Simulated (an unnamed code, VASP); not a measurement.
## Al38P12O87 (glassy 76Al2O3-24P2O5 (mol %)): VASP beside the unnamed code

Wanted: the spread between two codes on one cell, functional and k mesh. Of the first pair: The structure shown is the start of the unnamed-code relaxation below; VASP solves that cell, so the two are compared at the walk's first step.

Program: the unnamed code. Level of theory: plane waves, with VASP 6.6.1 beside it; PBE. Results are calculated unless marked as measured.

**1. Starting point**

The cell holds 137 atoms: 38 Al, 12 P and 87 O. Its edges and angles: a = 11.834 Å, b = 11.735 Å, c = 11.907 Å, α = 89.3°, β = 92.1°, γ = 87.8°. As first built, before any earlier steps moved the atoms or strained the cell (in the runner's words): 137 atoms (38 Al, 12 P, 87 O) placed at random at 2.77 g/cm^3, melted at 4000 K for 10 ps at fixed volume with the Morse and Coulomb pair potential with partial charges (Pedone, Malavasi, Menziani, Cormack and Segre, J. Phys. Chem. B 110, 11780 (2006)). Quenched from 4000 K to 300 K at 50 K/ps and fixed volume, held 10 ps at zero pressure.

**2. The unnamed code: relaxation, PBE**

The unnamed code runs on its default PAW (the set named soft_2) files.

The two programs are compared at the cell with which this relaxation starts, whose forces are those of its first step.

Input file input.yaml:

```yaml
crystal:
  lattice:
    - [11.83008, 0.23026, -0.2173]
    - [0.22796, 11.73267, 0.07915]
    - [-0.21513, 0.07915, 11.90486]
  atoms:
    - { symbol: Al, position: [0.72626, 0.14841, 0.40137] }
    - { symbol: Al, position: [0.88019, 0.00864, 0.57258] }
    - { symbol: Al, position: [0.09634, 0.40576, 0.3327] }
    - { symbol: Al, position: [0.61396, 0.32782, 0.55598] }
    - { symbol: Al, position: [0.82433, 0.48694, 0.57993] }
    - { symbol: Al, position: [0.11443, 0.06057, 0.1558] }
    - { symbol: Al, position: [0.09727, 0.04919, 0.71199] }
    - { symbol: Al, position: [0.12981, 0.21858, 0.52571] }
    - { symbol: Al, position: [0.90745, 0.44227, 0.01808] }
    - { symbol: Al, position: [0.55118, 0.98639, 0.92373] }
    - { symbol: Al, position: [0.27833, 0.86097, 0.26396] }
    - { symbol: Al, position: [0.50644, 0.21811, 0.32533] }
    - { symbol: Al, position: [0.87721, 0.69654, 0.1521] }
    - { symbol: Al, position: [0.01288, 0.85898, 0.022] }
    - { symbol: Al, position: [0.32588, 0.07883, 0.60221] }
    - { symbol: Al, position: [0.50538, 0.4316, 0.78185] }
    - { symbol: Al, position: [0.30981, 0.11628, 0.33261] }
    - { symbol: Al, position: [0.70602, 0.87541, 0.42997] }
    - { symbol: Al, position: [0.36716, 0.2144, 0.94302] }
    - { symbol: Al, position: [0.13428, 0.27042, 0.86088] }
    - { symbol: Al, position: [0.34461, 0.73095, 0.61972] }
    - { symbol: Al, position: [0.88686, 0.66357, 0.88022] }
    - { symbol: Al, position: [0.19524, 0.0119, 0.9264] }
    - { symbol: Al, position: [0.14592, 0.31945, 0.09437] }
    - { symbol: Al, position: [0.4922, 0.18907, 0.75138] }
    - { symbol: Al, position: [0.73538, 0.86808, 0.73818] }
    - { symbol: Al, position: [0.80807, 0.01864, 0.95784] }
    - { symbol: Al, position: [0.99301, 0.86308, 0.79437] }
    - { symbol: Al, position: [0.8839, 0.26184, 0.61538] }
    - { symbol: Al, position: [0.08899, 0.58638, 0.96579] }
[... 101 atom lines left out ...]
    - { symbol: O, position: [0.69432, 0.96368, 0.86623] }
    - { symbol: O, position: [0.50041, 0.12688, 0.88607] }
    - { symbol: O, position: [0.93607, 0.82788, 0.13631] }
    - { symbol: O, position: [0.09564, 0.57189, 0.62257] }
    - { symbol: O, position: [0.20297, 0.58205, 0.87261] }
    - { symbol: O, position: [0.82778, 0.37931, 0.90647] }
kpoints:
  mp_grid: { grid: [1, 1, 1] }
hamiltonian:
  xc: pbe
scf:
  occupations: { method: fixed }
output:
  forces: true
  eigenvalues: true
  stress: true
relax:
  f_tol: 0.05
  max_steps: 70
```

Started as:

```
$ dft run input.yaml --threads 4 --pin off --max-ram 8192MiB --backend cpu --events-out ev --progress --plain --runs-dir out
```

Numbers of over 12 decimals in the logs are rounded to 6 here.

Output:

```text
Warning: output.stress: scf.convergence.dr2_threshold = 1e-7 eV (the SCF's general default) is looser than the 1.08e-8 eV advised for a printed stress (1e-10 eV for each atom of the cell: 137, of which 108 are counted). What an SCF threshold leaves in a stress goes as its square root, and in the free energy as the threshold itself, and one threshold admits the most on a small cell: [figures from the program's tests c [...]
Engine: dft, x86_64-unknown-linux-gnu
Pseudopotentials: kind: paw
Pseudopotential: Al, paw, valence charge 3, recommended cutoff 420 eV (normal), Al.paw
Pseudopotential: P, paw, valence charge 5, recommended cutoff 420 eV (normal), P.paw
Pseudopotential: O, paw, valence charge 6, recommended cutoff 420 eV (normal), O.paw
Functional definition: PBE
  parameter kappa = 0.804
  parameter beta = 0.066725
  exchange = pbe_x(kappa = kappa, mu = beta*pi^2/3)
  correlation = pbe_c(beta = beta)
Crystal: 137 atoms, lattice volume = 1651.120 Å³
Basis set: ecut = 420 eV, 32297 PW (Γ), exchange–correlation on 160×160×160 points (8 copies of the dense FFT grid, shifted against one another)
Bands: 485, of which v1, the nominal top of the filled ones, is band 348 counted from 1 (347 counted from 0)
Symmetry: 1 space group operations
Space group: P1 (ITA 1), of the structure as read, at distance tolerance 1.2e-4 Å
k-points: 1
Non-local potential: Al, projectors of the file, l = 0: 2, l = 1: 2, l = 2: 1
Non-local potential: P, projectors of the file, l = 0: 2, l = 1: 2, l = 2: 2
Non-local potential: O, projectors of the file, l = 0: 2, l = 1: 2, l = 2: 1
PAW form: soft (Blöchl's): semilocal exchange-correlation on the pseudo side does not see the compensation charge
PAW one-centre angular grid: Al, 110 points (default); XC on 64 Gauss nodes
PAW one-centre angular grid: P, 110 points (default); XC on 64 Gauss nodes
PAW one-centre angular grid: O, 110 points (default); XC on 64 Gauss nodes
Initial density: superposition of atomic densities (neutral atoms: chi_scale 0, normalization atom), corrected by the library's trained network
Initial wavefunctions: pseudopotential atomic-orbital guess
Functional: x = pbe(κ = 0.804, μ = 0.219515), c = pbe(β = 0.066725)
SCF iter   1: F=—  HF=-79009.247046 eV  |F-HF|=—  |Δ(HF+E_count)|=         —  Δρ=2.29e-3  dr2=1.35e-1  ethr=1.77e-3  ⟨swp⟩=5.0  Hψ=2014  notcnv=0  defer=132
preconditioner: auto → Resta (q_TF=auto, 2.362 Å⁻¹)  ε∞=3.2  [insulator: Δε(μ)=3.897 eV  Ē_g=16.112 eV  n_scr=370 (ndim 8)  ℏωp=24.1 eV  f_vac=0.097  ε∞_Penn≈3.2]
SCF iter   2: F=—  HF=-79009.239809 eV  |F-HF|=—  |Δ(HF+E_count)|=   7.24e-3  Δρ=1.25e-3  dr2=3.34e-2  ethr=1.95e-5  ⟨swp⟩=3.0  Hψ=823  notcnv=0  defer=135
SCF iter   3: F=—  HF=-79009.242584 eV  |F-HF|=—  |Δ(HF+E_count)|=   2.78e-3  Δρ=5.58e-4  dr2=8.82e-3  ethr=4.80e-6  ⟨swp⟩=3.0  Hψ=617  notcnv=0  defer=135
SCF iter   4: F=—  HF=-79009.241859 eV  |F-HF|=—  |Δ(HF+E_count)|=   7.26e-4  Δρ=1.77e-4  dr2=6.69e-4  ethr=1.27e-6  ⟨swp⟩=3.0  Hψ=617  notcnv=0  defer=135
SCF iter   5: F=—  HF=-79009.241893 eV  |F-HF|=—  |Δ(HF+E_count)|=   3.38e-5  Δρ=1.16e-4  dr2=1.87e-4  ethr=9.61e-8  ⟨swp⟩=2.0  Hψ=697  notcnv=0  defer=135
SCF iter   6: F=-79009.241869 eV  HF=-79009.241877 eV  |F-HF|=7.95e-6  |Δ(HF+E_count)|=   1.57e-5  Δρ=4.09e-5  dr2=2.52e-5  ethr=8.98e-9  ⟨swp⟩=20.0  Hψ=4022  notcnv=0
SCF 1 converged in 6 iterations: F = -79009.241869 eV  dr2 = 2.52e-5
  greatest PAW one-centre occupation: 0.869 electrons in one spin orbital (limit 2), on the O atom at site 87 (counted from 0), in its partial waves of l = 0
relax step   1: F+E_penalty+E_count = -79009.24186891 eV  Δ(F+E_penalty+E_count) = +0.000e0 eV  max|allowed force component| = 5.425e-1 eV/Å  Δτ_max = 0.0000 Å  (6 SCF iters, dr2 threshold 6.25e-5 eV, accepted)
Initial density: handed on by an earlier stage of this run
Initial wavefunctions: those handed on with the density
iter 1 solved again at ethr=3.03e-6 eV; its pass at ethr=3.10e-3 eV (dr2=2.11e-2 eV) is discarded
[...]
- { symbol: Al, position: [0.857357, 0.037898, 0.244876] }
    - { symbol: Al, position: [0.285520, 0.338868, 0.685381] }
    - { symbol: Al, position: [0.044085, 0.479302, 0.723954] }
    - { symbol: Al, position: [0.400747, 0.020354, 0.123006] }
    - { symbol: Al, position: [0.607716, 0.450868, 0.237549] }
    - { symbol: Al, position: [0.341396, 0.393601, 0.296843] }
    - { symbol: Al, position: [0.645202, 0.110629, 0.133630] }
    - { symbol: Al, position: [0.431993, 0.785677, 0.037925] }
    - { symbol: P, position: [0.207827, 0.602630, 0.214865] }
    - { symbol: P, position: [0.092675, 0.698991, 0.588897] }
    - { symbol: P, position: [0.904094, 0.673685, 0.417234] }
    - { symbol: P, position: [0.677297, 0.629504, 0.745537] }
    - { symbol: P, position: [0.628183, 0.708192, 0.222111] }
    - { symbol: P, position: [0.081444, 0.995371, 0.389264] }
    - { symbol: P, position: [0.567082, 0.338872, 0.021869] }
    - { symbol: P, position: [0.860214, 0.259861, 0.863340] }
    - { symbol: P, position: [0.849212, 0.327445, 0.249229] }
    - { symbol: P, position: [0.441718, 0.913549, 0.464222] }
    - { symbol: P, position: [0.416460, 0.500970, 0.523016] }
    - { symbol: P, position: [0.325745, 0.615755, 0.866436] }
    - { symbol: O, position: [0.617846, 0.591330, 0.284037] }
    - { symbol: O, position: [0.641317, 0.802144, 0.309601] }
    - { symbol: O, position: [0.373895, 0.280326, 0.798430] }
    - { symbol: O, position: [0.819524, 0.767625, 0.448554] }
    - { symbol: O, position: [0.057571, 0.432885, 0.027357] }
    - { symbol: O, position: [0.855923, 0.791487, 0.792835] }
    - { symbol: O, position: [0.547855, 0.016816, 0.075618] }
    - { symbol: O, position: [0.011737, 0.020343, 0.266144] }
    - { symbol: O, position: [0.731003, 0.703683, 0.146076] }
    - { symbol: O, position: [0.819849, 0.164464, 0.938334] }
    - { symbol: O, position: [0.356450, 0.675606, 0.976411] }
    - { symbol: O, position: [0.990390, 0.977025, 0.472198] }
    - { symbol: O, position: [0.200150, 0.016205, 0.616091] }
    - { symbol: O, position: [0.132003, 0.924807, 0.823619] }
    - { symbol: O, position: [0.428689, 0.108048, 0.241470] }
    - { symbol: O, position: [0.242078, 0.026041, 0.231594] }
    - { symbol: O, position: [0.423505, 0.628860, 0.543361] }
    - { symbol: O, position: [0.737214, 0.379633, 0.291473] }
    - { symbol: O, position: [0.951725, 0.377072, 0.308095] }
    - { symbol: O, position: [0.374654, 0.446626, 0.637517] }
    - { symbol: O, position: [0.156110, 0.373238, 0.751199] }
    - { symbol: O, position: [0.984541, 0.548317, 0.841797] }
    - { symbol: O, position: [0.035115, 0.772240, 0.674006] }
    - { symbol: O, position: [0.856693, 0.348367, 0.123083] }
[...]
- { symbol: O, position: [0.582174, 0.364257, 0.897236] }
    - { symbol: O, position: [0.577677, 0.550996, 0.737303] }
    - { symbol: O, position: [0.692863, 0.963181, 0.865307] }
    - { symbol: O, position: [0.501019, 0.127977, 0.887355] }
    - { symbol: O, position: [0.936707, 0.828126, 0.136725] }
    - { symbol: O, position: [0.096773, 0.572357, 0.623191] }
    - { symbol: O, position: [0.201095, 0.581754, 0.871821] }
    - { symbol: O, position: [0.825165, 0.379178, 0.906255] }
```

The job ended after 73 s (4 threads of Intel Xeon Platinum 8488C (Sapphire Rapids), shared host; peak memory 2.4 GiB).

**3. VASP: single point, PBE, start cell, pair 1**

The same cell, functional and mesh now go to VASP, with its own data sets.

Lines of VASP's logs that name or quote its potential files are left out.

Input file INCAR:

```
SYSTEM = Al38P12O87
PREC = Accurate
ENCUT = 520
EDIFF = 1E-06
NELM = 120
ISMEAR = 0
SIGMA = 0.01
LREAL = Auto
ALGO = Normal
GGA = PE
NBANDS = 443
LORBIT = 11
LWAVE = .FALSE.
LCHARG = .FALSE.
ISIF = 2
LASPH = .TRUE.
GGA_COMPAT = .FALSE.
EFERMI = MIDGAP
```

Input file POSCAR:

```
Al38P12O87
1.0
   11.8300800000      0.2302600000     -0.2173000000
    0.2279600000     11.7326700000      0.0791500000
   -0.2151300000      0.0791500000     11.9048600000
Al P O
38 12 87
Direct
    0.7262602037      0.1484063543      0.4013713710
    0.8801892093      0.0086432117      0.5725796864
    0.0963370893      0.4057630880      0.3326975623
    0.6139584664      0.3278217229      0.5559801699
    0.8243272937      0.4869385178      0.5799299729
    0.1144295016      0.0605676227      0.1557995309
    0.0972737939      0.0491915062      0.7119902366
    0.1298105411      0.2185776857      0.5257102903
    0.9074469672      0.4422710215      0.0180835789
    0.5511767687      0.9863886620      0.9237318246
    0.2783259833      0.8609736781      0.2639622952
    0.5064434927      0.2181120406      0.3253281939
    0.8772076944      0.6965401505      0.1520963774
    0.0128841549      0.8589768537      0.0220004023
    0.3258797918      0.0788309631      0.6022140712
    0.5053822225      0.4316022673      0.7818536495
    0.3098076003      0.1162768013      0.3326135614
    0.7060172747      0.8754103169      0.4299696785
    0.3671569817      0.2144028983      0.9430193402
    0.1342811429      0.2704194050      0.8608816564
    0.3446125333      0.7309502738      0.6197241790
    0.8868574634      0.6635678672      0.8802197363
    0.1952382461      0.0119000825      0.9264017703
    0.1459228301      0.3194524922      0.0943668692
    0.4921982183      0.1890698881      0.7513813511
    0.7353809511      0.8680841191      0.7381766289
    0.8080680659      0.0186420852      0.9578371917
    0.9930063303      0.8630836760      0.7943702994
    0.8838992288      0.2618385935      0.6153828586
    0.0889935246      0.5863768316      0.9657926735
[... 101 atom lines left out ...]
    0.6943207698      0.9636820863      0.8662261015
    0.5004104673      0.1268801841      0.8860664156
    0.9360715092      0.8278824034      0.1363125183
    0.0956431005      0.5718903490      0.6225707925
    0.2029691424      0.5820496958      0.8726130304
    0.8277830778      0.3793124548      0.9064663240
```

Input file KPOINTS:

```
Automatic mesh
0
Gamma
1 1 1
0 0 0
```

The projector-augmented-wave data sets are Al, P and O (PBE family, release 64).

Started as:

```
$ export OMP_NUM_THREADS=3
$ mpirun -np 1 vasp_gam
```

Output:

```text
[banner, memory and clock lines left out]
running    1 mpi-ranks, on    1 nodes
[...]
Offloading initialized ...    1 GPUs detected
[...]
LDA part: xc-table for (Slater+PW92), standard interpolation
 POSCAR, INCAR and KPOINTS ok, starting setup
[...]
entering main loop
       N       E                     dE             d eps       ncg     rms          rms(c)
DAV:   1     0.622504036933E+04    0.62250E+04   -0.41325E+05   902   0.155E+03
DAV:   2    -0.610871050156E+03   -0.68359E+04   -0.66211E+04  1097   0.372E+02
DAV:   3    -0.114115111841E+04   -0.53028E+03   -0.52657E+03  1044   0.110E+02
DAV:   4    -0.115165070247E+04   -0.10500E+02   -0.10454E+02  1068   0.168E+01
[...]
DAV:  17    -0.100599295389E+04    0.19408E-04   -0.24885E-04  1052   0.395E-02    0.246E-02
DAV:  18    -0.100599294825E+04    0.56432E-05   -0.65582E-05  1044   0.181E-02    0.110E-02
DAV:  19    -0.100599294846E+04   -0.21129E-06   -0.79047E-06  1044   0.531E-03
   1 F= -.10059929E+04 E0= -.10059929E+04  d E =0.000000E+00
```

From OUTCAR (step 3):

```text
  Total       31.9796311      6.0599013      5.3064104      0.3441041      0.0593686      0.8941338
  in kB       31.0316782      5.8802713      5.1491156      0.3339041      0.0576088      0.8676295
  external PRESSURE =      14.0203551 kB  Pullay stress =       0.0000000 kB

 POSITION                                       TOTAL-FORCE (eV/Angst)
[...]
0.44790      9.11570      8.08410        -0.021224     -0.004702     -0.006684
     10.19260      4.29890      1.30600         0.002940     -0.017293      0.118713
      7.12270      5.35650      0.97680         0.024744     -0.027626     -0.022493
      3.97660      5.66440      5.05440        -0.158759     -0.041526     -0.125816
      8.97260      7.22820      7.63070         0.104723      0.010745     -0.028422
      1.33380      4.17740      5.54070        -0.008886     -0.002772      0.027597
      7.04390      2.71600      5.34040        -0.109121      0.045561      0.023875
     11.60260      3.31800     10.13440         0.215557     -0.012931      0.030124
     11.03050      5.05110      7.55740         0.069705     -0.096194      0.051953
      4.88770     10.20840      6.83440         0.007685      0.028810     -0.068228
      9.67720      1.96150      6.08010        -0.004300      0.008060      0.002808
      2.58490      3.54540     11.57900         0.047771      0.019731      0.022698
      9.33730     11.91040      4.24890        -0.004873     -0.016853      0.022222
      7.56910      9.07380      8.56120        -0.121962     -0.097462      0.003509
[...]
-----------------------------------------------------------------------------------
    total drift:                               -0.022760     -0.017656     -0.020347

  FREE ENERGIE OF THE ION-ELECTRON SYSTEM (eV)
  ---------------------------------------------------
  free  energy   TOTEN  =     -1005.9929484609 eV

  energy  without entropy=    -1005.9929484609  energy(sigma->0) =    -1005.99294846

[... 3 further parts left out ...]
[key lines of the parts left out:]
E-fermi :   4.5034
```

The run ends at a pressure of 1.40 GPa, with forces up to 0.51 eV/Å.

**4. Differences**

Known differences besides the potentials themselves: fixed occupations in the unnamed code, narrow Gaussian smearing in VASP; the cutoff is 420 eV in the unnamed code and 520 eV in VASP (PREC = Accurate, projectors in real space). Total energies have different zeros and are not compared.

Forces on 10 of the 137 atoms, those with the largest forces and the largest differences (eV/Å; atoms numbered as in POSCAR):

```
atom         unnamed x, y, z            VASP x, y, z
 P45    0.287, 0.262, -0.094    0.339, 0.269, -0.128
 P46    -0.532, 0.031, 0.008   -0.506, -0.015, 0.040
 P48   -0.510, -0.091, 0.037   -0.452, -0.095, 0.051
 O80    0.340, -0.022, 0.032    0.216, -0.013, 0.030
 O96   -0.324, 0.007, -0.160   -0.223, 0.008, -0.089
O107   0.496, -0.141, -0.079   0.403, -0.129, -0.045
O111   -0.460, -0.096, 0.106   -0.388, -0.081, 0.082
O118     0.542, 0.129, 0.007    0.449, 0.092, -0.008
O122    0.333, 0.164, -0.208    0.232, 0.113, -0.154
O136  -0.426, -0.134, -0.031  -0.343, -0.104, -0.023
```

The forces differ by 35 meV/Å r.m.s., which is 31.8 % of the r.m.s. force of 0.111 eV/Å (both taken over all components).

**5. The unnamed code: relaxation, PBE**

This run makes the geometry at which the two programs are then compared.

The structure compared here is the end of the unnamed-code relaxation.

This is the run of step 2 again, met here at its other cell.

(Continued in part 2 of 2.)

[Lines on the potential files, build, host, timing and source positions are cut from VASP's logs without a mark.]

[Logs are printed without paths, hosts, clocks, repeated set-up lines and the standing remarks that a program may print on its own settings, such as how far it seeks lower states.]

[Hosts, paths, dates, database ids (printed as entryN), source tags and the programs' standing remarks are cut or masked in the printed files.]

[VASP runs that did not converge can be left out without a line of their own.]
